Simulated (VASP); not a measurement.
# SnP: X-ray absorption with a core hole

Wanted: the near-edge structure of SnP. The cell has space group I4mm. The start is a cell from a database of measured crystal structures.

Main program and level: VASP 6.6.1; LDA; plane waves and PAW (P, Sn_d, P), in the first sound run; inputs show where later runs differ.

## Step 1: Starting point

The structure is tetragonal, space group I4mm (No. 107). Conventional cell: a = 3.831 Å, b = 3.831 Å, c = 5.963 Å, α = 90.00°, β = 90.00°, γ = 90.00°. Nearest to P lie 5 Sn at 2.55 to 2.74 Å. Nearest to Sn lie 5 P at 2.55 to 2.74 Å. Farther neighbours are not listed.

Coordinates:

```xyz
8
Lattice="3.8310 -3.8310 0.0000 -3.8310 -3.8310 0.0000 0.0000 3.8310 -5.9630" Properties=species:S:1:pos:R:3 pbc="T T T"
P    -1.9155   -1.9155   -0.4293
Sn   -1.9155   -1.9155   -2.9815
Sn    0.0000   -3.8310    0.0000
Sn    1.9155   -1.9155   -2.9815
Sn    0.0000    0.0000    0.0000
P     0.0000    0.0000   -3.4108
P     1.9155   -1.9155   -0.4293
P     0.0000   -3.8310   -3.4108
```

## Step 2: Supercell without a hole

The cell without a hole gives, with ICORELEVEL = 1, the Kohn-Sham core levels of the initial state. It is a supercell, which puts a hole 5.4 Å from its nearest image.

INCAR reads:

```
SYSTEM = SnP
PREC = Accurate
ENCUT = 400
EDIFF = 1E-05
NELM = 100
ISMEAR = 0
SIGMA = 0.05
LREAL = .FALSE.
ALGO = Normal
GGA = CA
NBANDS = 47
LWAVE = .FALSE.
LCHARG = .FALSE.
KPAR = 4
NCORE = 2
ICORELEVEL = 1
```

POSCAR reads:

```
SnP
1.0
    3.8310000000     -3.8310000000      0.0000000000
   -3.8310000000     -3.8310000000      0.0000000000
    0.0000000000      3.8310000000     -5.9630000000
P Sn P
1 4 3
Direct
    0.0360000000      0.5360000000      0.0720000000
    0.2500000000      0.7500000000      0.5000000000
    0.5000000000      0.5000000000      0.0000000000
    0.7500000000      0.2500000000      0.5000000000
    0.0000000000      0.0000000000      0.0000000000
    0.2860000000      0.2860000000      0.5720000000
    0.5360000000      0.0360000000      0.0720000000
    0.7860000000      0.7860000000      0.5720000000
```

KPOINTS reads:

```
Automatic mesh
0
Gamma
4 4 3
0 0 0
```

The projector-augmented-wave data sets are P, Sn_d and P (PBE family, release 64).

On the command line:

```console
$ mpirun -np 8 vasp_std
```

The program printed:

```text
[banner, memory and clock lines left out]
running    8 mpi-ranks, on    1 nodes
 distrk:  each k-point on    2 cores,    4 groups
 distr:  one band on    2 cores,    1 groups

 POSCAR found type information on POSCAR P SnP
 POSCAR found :  3 types and       8 ions
|                                                                             |
|               ----> ADVICE to this user running VASP <----                  |
|                                                                             |
|     You enforced a specific xc type in the INCAR file but a different       |
|     [... a line on the potential file left out ...]
|     I HOPE YOU KNOW WHAT YOU ARE DOING!                                     |
|                                                                             |

 LDA part: xc-table for (Slater(with rela. corr.)+CA(PZ))
 , standard interpolation
|                                                                             |
|           W    W    AA    RRRRR   N    N  II  N    N   GGGG   !!!           |
|           W    W   A  A   R    R  NN   N  II  NN   N  G    G  !!!           |
|           W    W  A    A  R    R  N N  N  II  N N  N  G       !!!           |
|           W WW W  AAAAAA  RRRRR   N  N N  II  N  N N  G  GGG   !            |
|           WW  WW  A    A  R   R   N   NN  II  N   NN  G    G                |
|           W    W  A    A  R    R  N    N  II  N    N   GGGG   !!!           |
|                                                                             |
|     Your reciprocal lattice and k-lattice belong to different lattice       |
|     classes:                                                                |
|                                                                             |
|        The reciprocal lattice is body-centered tetragonal,                  |
|        whereas your k-lattice is base-centered monoclinic.                  |
|                                                                             |
|     Results are often still useful ...                                      |
|                                                                             |

 POSCAR, INCAR and KPOINTS ok, starting setup
 FFT: planning ... GRIDC
 FFT: planning ... GRID_SOFT
 FFT: planning ... GRID
 WAVECAR not read
 entering main loop
       N       E                     dE             d eps       ncg     rms          rms(c)
DAV:   1     0.741656923363E+03    0.74166E+03   -0.30378E+04  1678   0.188E+03
DAV:   2     0.761120039248E+02   -0.66554E+03   -0.64720E+03  1598   0.551E+02
DAV:   3    -0.364180928011E+02   -0.11253E+03   -0.10820E+03  1840   0.191E+02
DAV:   4    -0.431800860899E+02   -0.67620E+01   -0.66873E+01  1988   0.483E+01
DAV:   5    -0.433843807322E+02   -0.20429E+00   -0.20395E+00  2250   0.872E+00    0.699E+00
DAV:   6    -0.425774013102E+02    0.80698E+00   -0.18042E+00  2208   0.896E+00    0.407E+00
DAV:   7    -0.425209060042E+02    0.56495E-01   -0.48313E-01  2070   0.309E+00    0.152E+00
DAV:   8    -0.425092748707E+02    0.11631E-01   -0.64312E-02  2168   0.157E+00    0.303E-01
DAV:   9    -0.425080274420E+02    0.12474E-02   -0.74071E-03  2086   0.581E-01    0.925E-02
DAV:  10    -0.425080998230E+02   -0.72381E-04   -0.67828E-04  2178   0.139E-01    0.438E-02
DAV:  11    -0.425081004081E+02   -0.58514E-06   -0.64851E-05  1814   0.697E-02
   1 F= -.42508100E+02 E0= -.42504723E+02  d E =-.675444E-02
```

Elapsed: 6.8 s, on 8 MPI ranks of Intel Xeon Platinum 8559C (Emerald Rapids), shared host; peak memory 1.4 GiB; 49 s of CPU time.

The logs omit lines about the potential files and the build; timing stands in the text.

Parts of OUTCAR (step 2):

```text
ion  position               nearest neighbor table
   1  0.036  0.536  0.072-   2 2.55   5 2.74   3 2.74   3 2.74   5 2.74
   2  0.250  0.750  0.500-   1 2.55   6 2.74   8 2.74   6 2.74   8 2.74
   3  0.500  0.500  0.000-   6 2.55   7 2.74   1 2.74   1 2.74   7 2.74
   4  0.750  0.250  0.500-   7 2.55   8 2.74   6 2.74   6 2.74   8 2.74
   5  0.000  0.000  0.000-   8 2.55   1 2.74   7 2.74   7 2.74   1 2.74
   6  0.286  0.286  0.572-   3 2.55   2 2.74   4 2.74   2 2.74   4 2.74
   7  0.536  0.036  0.072-   4 2.55   3 2.74   5 2.74   3 2.74   5 2.74
   8  0.786  0.786  0.572-   5 2.55   4 2.74   2 2.74   4 2.74   2 2.74

  LATTYP: Found a body centered tetragonal cell.
 ALAT       =     5.4178521575
 C/A-ratio  =     2.2012413136

 Subroutine GETGRP returns: Found  8 space group operations
 (whereof  4 operations were pure point group operations)

The static configuration has the point symmetry C_2v.
 The point group associated with its full space group is C_4v.

 Found     17 irreducible k-points:

   k-points           NKPTS =     17   k-points in BZ     NKDIM =     17   number of bands    NBANDS=     47

   dimension x,y,z NGX =    36 NGY =   36 NGZ =   48
   dimension x,y,z NGXF=    72 NGYF=   72 NGZF=   96

   ENCUT  =  400.0 eV  29.40 Ry    5.42 a.u.   8.84  8.84 11.56*2*pi/ulx,y,z

   NELECT =      76.0000    total number of electrons

 k-points in reciprocal lattice and weights: Automatic mesh
   0.00000000  0.00000000  0.00000000       0.021
   0.25000000  0.00000000  0.00000000       0.083
   0.50000000  0.00000000  0.00000000       0.042
   0.25000000  0.25000000  0.00000000       0.042
   0.50000000  0.25000000  0.00000000       0.083
  -0.25000000  0.25000000  0.00000000       0.042
   0.50000000  0.50000000  0.00000000       0.021
   0.00000000  0.00000000  0.33333333       0.042
   0.25000000  0.00000000  0.33333333       0.083
[...]
-0.25000000  0.50000000  0.33333333       0.083
  -0.25000000 -0.25000000  0.33333333       0.042

 the core state eigenenergies are
   1-  1s  -2070.4034  2s   -160.5966  2p   -111.0683
   2-  1s -28995.4975  2s  -4366.9734  2p  -3918.5982  3s   -833.1144  3p   -686.6625
       3d   -461.3862  4s   -121.8705  4p    -77.6306
   3-  1s -28995.4965  2s  -4366.9724  2p  -3918.5972  3s   -833.1135  3p   -686.6617
       3d   -461.3854  4s   -121.8700  4p    -77.6300
   4-  1s -28995.4975  2s  -4366.9734  2p  -3918.5982  3s   -833.1144  3p   -686.6625
       3d   -461.3862  4s   -121.8705  4p    -77.6306
   5-  1s -28995.4965  2s  -4366.9724  2p  -3918.5972  3s   -833.1135  3p   -686.6617
       3d   -461.3854  4s   -121.8700  4p    -77.6300
   6-  1s  -2070.4036  2s   -160.5968  2p   -111.0686
   7-  1s  -2070.4034  2s   -160.5966  2p   -111.0683
   8-  1s  -2070.4036  2s   -160.5968  2p   -111.0686

 E-fermi :   7.7982

 k-point     1 :       0.0000    0.0000    0.0000
  band No.  band energies     occupation
    ...
     36       6.1891      2.00000
     37       6.1891      2.00000
     38       6.5435      2.00000
     39       7.2045      2.00000
     40       7.2045      2.00000
     41      10.3343      0.00000
     42      10.3343      0.00000
     43      10.4169      0.00000
     44      11.7451      0.00000
     45      12.2312      0.00000
    ...

 k-point     2 :       0.2500    0.0000    0.0000
  band No.  band energies     occupation
    ...
     35       5.5784      2.00000
     36       6.2131      2.00000
     37       6.2637      2.00000
     38       6.8947      2.00000
     39       6.9147      2.00000
     40       8.4432      0.00000
     41      10.1366      0.00000
     42      10.7355      0.00000
     43      10.8906      0.00000
     44      11.3820      0.00000
    ...

 k-point     3 :       0.5000    0.0000    0.0000
  band No.  band energies     occupation
    ...
     34       4.2989      2.00000
     35       5.7240      2.00000
     36       5.7240      2.00000
     37       7.7323      1.93754
     38       7.7323      1.93753
     39       8.3141      0.00000
     40       8.3141      0.00000
     41      10.1949      0.00000
     42      10.1949      0.00000
     43      10.5720      0.00000
    ...

  Total       -1.4434409     -1.4434409     -0.6330653      0.0000000      0.0000000      0.0000000
  in kB      -13.2126671    -13.2126671     -5.7948202      0.0000000      0.0000000      0.0000000
  external PRESSURE =     -10.7400515 kB  Pullay stress =       0.0000000 kB

  energy-cutoff  :      400.00
  volume of cell :      175.03
      direct lattice vectors                 reciprocal lattice vectors
     3.831000000 -3.831000000  0.000000000     0.130514226 -0.130514226 -0.083850411
    -3.831000000 -3.831000000  0.000000000    -0.130514226 -0.130514226 -0.083850411
     0.000000000  3.831000000 -5.963000000     0.000000000  0.000000000 -0.167700822

 POSITION                                       TOTAL-FORCE (eV/Angst)
 -----------------------------------------------------------------------------------
     -1.91550     -1.91550     -0.42934         0.000000      0.000000      0.364952
     -1.91550     -1.91550     -2.98150         0.000000     -0.000000     -0.365014
      0.00000     -3.83100      0.00000         0.000000     -0.000000     -0.364920
      1.91550     -1.91550     -2.98150         0.000000      0.000000     -0.365000
      0.00000      0.00000      0.00000         0.000000     -0.000000     -0.364920
      0.00000      0.00000     -3.41084         0.000000     -0.000000      0.364972
      1.91550     -1.91550     -0.42934         0.000000      0.000000      0.364958
      0.00000     -3.83100     -3.41084         0.000000     -0.000000      0.364972
 -----------------------------------------------------------------------------------
    total drift:                                0.000000     -0.000011      0.000057

  FREE ENERGIE OF THE ION-ELECTRON SYSTEM (eV)
  ---------------------------------------------------
  free  energy   TOTEN  =       -42.5081004081 eV

  energy  without entropy=      -42.5013459640  energy(sigma->0) =      -42.50472319

[... 3 further parts left out ...]
```

The k-mesh is coarse for a metal. These are scalar-relativistic Kohn-Sham levels of the ground state, with no core hole, so they are not binding energies. The PAW data sets were made with PBE, though LDA sets exist; this is a small mismatch.

Numbers from this step:

```
free energy (TOTEN)     : -42.51 eV
energy at zero smearing : -42.50 eV
Fermi energy            : 7.798 eV
pressure                : -1.074 GPa
```

The two shallowest core shells; atoms whose shallowest level rounds to another's at 0.01 eV are left out. Core levels, by row:

```
atom  shell  level below the Fermi level (eV)
  P1     2s                             168.4
  P1     2p                             118.9
 Sn2     4s                             129.7
 Sn2     4p                             85.43
```

(Continued in part 2 of 2.)

[Lines on the potential files, build, host, timing and source positions are cut from VASP's logs without a mark.]

[Logs are printed without paths, hosts, clocks, repeated set-up lines and the standing remarks that a program may print on its own settings, such as how far it seeks lower states.]

[Hosts, paths, dates, database ids (printed as entryN), source tags and the programs' standing remarks are cut or masked in the printed files.]
